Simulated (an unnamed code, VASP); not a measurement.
# AlN: VASP beside the unnamed code, part 2 of 2

Aim: how closely do two programs agree when they are given the same cell, functional and k mesh?

VASP 6.6.1 and the unnamed code.

So far. Step 3 (unnamed code: single point, PBEsol): The run ends at a pressure of 0.56 GPa, with forces up to 0.18 eV/Å.

### Step 6. The unnamed code: single point, PBE

Level of this step: the unnamed code beside VASP: Kohn-Sham DFT, plane waves, PBE (unnamed code).

The same cell, functional, mesh and smearing now go to the unnamed code, which takes its cutoff from its data sets.

The cell is a member of a volume series, scaled by 0.985 from a relaxed one, so a pressure remains.

input.yaml reads:

```yaml
crystal:
  lattice:
    - [3.11291724, 0.0, 0.0]
    - [-1.55645862, 2.69586541, 0.0]
    - [0.0, 0.0, 4.99121289]
  atoms:
    - { symbol: Al, position: [0.66666667, 0.33333333, 0.50175264] }
    - { symbol: Al, position: [0.33333333, 0.66666667, 0.00175264] }
    - { symbol: "N", position: [0.66666667, 0.33333333, 0.88324736] }
    - { symbol: "N", position: [0.33333333, 0.66666667, 0.38324736] }
hamiltonian:
  xc: pbe
  pseudopotentials: { kind: paw }
kpoints:
  mp_grid: { grid: [8, 8, 4] }
scf:
  occupations: { method: gaussian, width: 0.03 }
  n_extra_bands: 5
output:
  forces: true
  stress: true
  eigenvalues: true
```

Started as:

```
$ dft run input.yaml --threads 2 --pin off --max-ram 4608MiB --backend cpu --events-out ev --progress --plain --runs-dir out
```

Numbers of over 12 decimals in the logs are rounded to 6 here.

What it wrote:

```text
[...]
Crystal: 4 atoms, lattice volume = 41.886 Å³
Basis set: ecut = 420 eV, 833 PW (Γ), exchange–correlation on 48×48×72 points (8 copies of the dense FFT grid, shifted against one another)
Bands: 13, of which v1, the nominal top of the filled ones, is band 8 counted from 1 (7 counted from 0)
Symmetry: 12 space group operations
[...]
k-points: 30 of 256 (time reversal used)
[...]
k-point 0: bands = [... 4 lower, 6.2678, 6.9105, 6.9105, 7.1151, 11.2935, 13.7743, 17.7002, 18.2735, ... 1 higher]
  k-point 1: bands = [... 4 lower, 6.3574, 6.3574, 6.8121, 6.8121, 12.2582, 13.8895, 17.3684, 18.2431, ... 1 higher]
  k-point 2: bands = [... 4 lower, 6.5800, 6.5800, 6.5800, 6.5800, 13.5655, 13.5655, 17.4259, 17.4259, ... 1 higher]
  k-point 29: bands = [... 4 lower, 3.6434, 3.6434, 6.2885, 6.2885, 13.9687, 13.9687, 15.5611, 15.5611, ... 1 higher]
[key lines of the parts left out:]
SCF converged after 6 iterations
Free energy (F): -1848.500946 eV
Fermi energy:    9.204258 eV
P = ⅓ Tr σ = 3.2946 GPa (32.946 kbar)
```

Elapsed: 1.6 s, on 2 threads of Arm Neoverse N1, shared host; peak memory 0.28 GiB; 2.9 s of CPU time.

The run ends at a pressure of 3.29 GPa, with forces up to 0.0067 eV/Å.

### Step 7. Differences

The two programs side by side:

| quantity | unnamed code | VASP | difference |
| --- | --- | --- | --- |
| pressure (GPa) | 3.29 | 3.04 | +0.25 |
| gap on the k mesh (eV) | 4.178 | 4.189 | -0.010 |

The unnamed code's pressure holds a Pulay correction of 0.50 GPa; VASP's holds none.

### Step 8. The unnamed code: single point, r2SCAN with rVV10

With cell and atoms fixed, the geometry can't cause a difference; cores, projectors, grids and the points listed under the comparison can. The cell compared in this pair holds 40.79 Å³, against 41.89 Å³ for the pair before.

The cell is a member of a volume series, scaled by 0.985 from a relaxed one, so a pressure remains.

input.yaml, the sections that differ from step 6:

```yaml
crystal:
  lattice:
    - [3.08650467, 0.0, 0.0]
    - [-1.54325234, 2.67299146, 0.0]
    - [0.0, 0.0, 4.94414085]
  atoms:
    - { symbol: Al, position: [0.66666667, 0.33333333, 0.50163972] }
    - { symbol: Al, position: [0.33333333, 0.66666667, 0.00163972] }
    - { symbol: "N", position: [0.66666667, 0.33333333, 0.88336028] }
    - { symbol: "N", position: [0.33333333, 0.66666667, 0.38336028] }
hamiltonian:
  xc: r2scan
  pseudopotentials: { kind: paw }
  dispersion: rvv10
# kpoints, scf, output: as in step 6
```

What it wrote:

```text
[...]
Crystal: 4 atoms, lattice volume = 40.790 Å³
Basis set: ecut = 500 eV, 1087 PW (Γ), exchange–correlation on 108×108×180 points (64 copies of the dense FFT grid, shifted against one another)
Bands: 13, of which v1, the nominal top of the filled ones, is band 8 counted from 1 (7 counted from 0)
Symmetry: 12 space group operations
[...]
k-point 0: bands = [... 4 lower, 6.2356, 6.9046, 6.9046, 7.1373, 12.1584, 14.8095, 18.8735, 19.3036, ... 1 higher]
  k-point 1: bands = [... 4 lower, 6.3288, 6.3288, 6.8018, 6.8018, 13.1275, 14.9096, 18.5234, 19.2579, ... 1 higher]
  k-point 2: bands = [... 4 lower, 6.5604, 6.5604, 6.5604, 6.5604, 14.5116, 14.5116, 18.5955, 18.5955, ... 1 higher]
  k-point 29: bands = [... 4 lower, 3.5144, 3.5144, 6.2788, 6.2788, 14.7711, 14.7711, 16.5030, 16.5030, ... 1 higher]
[key lines of the parts left out:]
SCF converged after 7 iterations
Free energy (F): -1855.703409 eV
Fermi energy:    9.647820 eV
P = ⅓ Tr σ = 3.6260 GPa (36.260 kbar)
```

It took 5.8 s on 2 threads; peak memory 0.45 GiB.

The run ends at a pressure of 3.63 GPa, with forces up to 0.0067 eV/Å.

### Step 9. VASP: single point, r2SCAN with rVV10

The same cell, functional, mesh and smearing now go to VASP, with its own data sets and cutoff.

The input asks for a relaxation, which ended at its first step since no free force or stress exceeded the threshold; so it serves as a single point.

INCAR reads:

```
SYSTEM = AlN
PREC = Accurate
ENCUT = 520
EDIFF = 1E-06
NELM = 100
ISMEAR = 0
SIGMA = 0.03
LREAL = .FALSE.
ALGO = Normal
METAGGA = R2SCAN
LUSE_VDW = .TRUE.
IVDW_NL = 2
BPARAM = 11.95
CPARAM = 0.0093
LASPH = .TRUE.
NBANDS = 14
LORBIT = 11
LWAVE = .FALSE.
LCHARG = .FALSE.
KPAR = 8
IBRION = 2
NSW = 30
ISIF = 4
EDIFFG = -0.01
```

POSCAR reads:

```
AlN
1.0
    3.0865046736      0.0000000000      0.0000000000
   -1.5432523368      2.6729914563      0.0000000000
    0.0000000000      0.0000000000      4.9441408498
Al N
2 2
Direct
    0.6666666667      0.3333333333      0.5016397191
    0.3333333333      0.6666666667      0.0016397191
    0.6666666667      0.3333333333      0.8833602809
    0.3333333333      0.6666666667      0.3833602809
```

KPOINTS reads:

```
Automatic mesh
0
Gamma
8 8 4
0 0 0
```

The projector-augmented-wave data sets are Al and N (PBE family, release 64).

Started as:

```
$ mpirun -np 8 vasp_std
```

What it wrote:

```text
[banner, memory and clock lines left out]
running    8 mpi-ranks, on    1 nodes
[...]
[... a notice as in an earlier step ...]

|                                                                             |
|               ----> ADVICE to this user running VASP <----                  |
|                                                                             |
|     You have switched on vdW-DFT.                                           |
|     This routine was written and supplied by Jiri Klimes. We recommend      |
|     that you carefully read and cite the following publications:            |
|       J. Klimes, D.R. Bowler, A. Michelides                                 |
|          J. Phys.: Cond Matt. 22 022201 (2010)                              |
|       J. Klimes, D.R. Bowler, A. Michelides                                 |
|          Phys. Rev. B. 83, 195131 (2011)                                    |
|     and references therein.                                                 |
[...]
Total rVV10 correction in eV:      0.3694041    20.3831983
Total rVV10 correction in eV:      0.3694041    20.3831983
Total rVV10 correction in eV:      0.3694041    20.3831983
DAV:  15    -0.380762281180E+02    0.34002E-06   -0.10128E-07   624   0.433E-03
Total rVV10 correction in eV:      0.3694029    20.3831983
Total rVV10 correction in eV:      0.3694029    20.3831983
Total rVV10 correction in eV:      0.3694029    20.3831983
Total rVV10 correction in eV:      0.3694029    20.3831983
Total rVV10 correction in eV:      0.3694029    20.3831983
Total rVV10 correction in eV:      0.3694029    20.3831983
Total rVV10 correction in eV:      0.3694029    20.3831983
Total rVV10 correction in eV:      0.3694029    20.3831983
Total rVV10 correction in eV:      0.3693988    20.3831983
Total rVV10 correction in eV:      0.3693988    20.3831983
Total rVV10 correction in eV:      0.3693988    20.3831983
Total rVV10 correction in eV:      0.3693988    20.3831983
Total rVV10 correction in eV:      0.3693988    20.3831983
Total rVV10 correction in eV:      0.3693988    20.3831983
Total rVV10 correction in eV:      0.3693988    20.3831983
Total rVV10 correction in eV:      0.3693988    20.3831983
   1 F= -.38076228E+02 E0= -.38076228E+02  d E =-.380762E+02
[...]
reached required accuracy - stopping structural energy minimisation
```

From OUTCAR (step 9):

```text
  Total        0.8580332      0.8580332      0.8066596      0.0000000      0.0000000     -0.0000000
  in kB       33.7022848     33.7022848     31.6844047      0.0000000      0.0000000     -0.0000000
  external PRESSURE =      33.0296581 kB  Pullay stress =       0.0000000 kB

 POSITION                                       TOTAL-FORCE (eV/Angst)
 -----------------------------------------------------------------------------------
      1.54325      0.89100      2.48018         0.000000     -0.000000     -0.005750
     -0.00000      1.78199      0.00811        -0.000000      0.000000     -0.005750
      1.54325      0.89100      4.36746         0.000000      0.000000      0.005750
     -0.00000      1.78199      1.89539         0.000000     -0.000000      0.005750
 -----------------------------------------------------------------------------------
    total drift:                               -0.000000      0.000000      0.003810

  FREE ENERGIE OF THE ION-ELECTRON SYSTEM (eV)
  ---------------------------------------------------
  free  energy   TOTEN  =       -38.0762281180 eV

  energy  without entropy=      -38.0762281180  energy(sigma->0) =      -38.07622812

[... 2 parts as in an earlier step ...]

[... 2 further parts left out ...]
[key lines of the parts left out:]
E-fermi :   6.3120
```

### Step 10. Comparison

What differs besides the data sets and the points named for the pairs above, as far as they apply: VASP keeps PBE cores, the unnamed code makes them for the functional; the cutoff is 500 eV in the unnamed code and 520 eV in VASP. Total energies have different zeros and are not compared.

Compared:

| quantity | unnamed code | VASP | difference |
| --- | --- | --- | --- |
| pressure (GPa) | 3.63 | 3.30 | +0.32 |
| gap on the k mesh (eV) | 5.021 | 5.061 | -0.040 |

### Step 11. Results

```
r.m.s. force difference (single point, PBEsol)                                            : 0.7 meV/Å
difference in gap on the k mesh (single point, PBE, volume scaled by 0.985)               : -0.010 eV
difference in gap on the k mesh (single point, r2SCAN with rVV10, volume scaled by 0.985) : -0.040 eV
```

The difference in gap on the k mesh is -0.040 eV (single point, r2SCAN with rVV10), within the 0.08 eV picked in this series as the mark of a large difference. Differences of this kind measure data sets and numerical settings, not the functional's error against experiment.

[Lines on the potential files, build, host, timing and source positions are cut from VASP's logs without a mark.]

[Logs are printed without paths, hosts, clocks, repeated set-up lines and the standing remarks that a program may print on its own settings, such as how far it seeks lower states.]

[Hosts, paths, dates, database ids (printed as entryN), source tags and the programs' standing remarks are cut or masked in the printed files.]
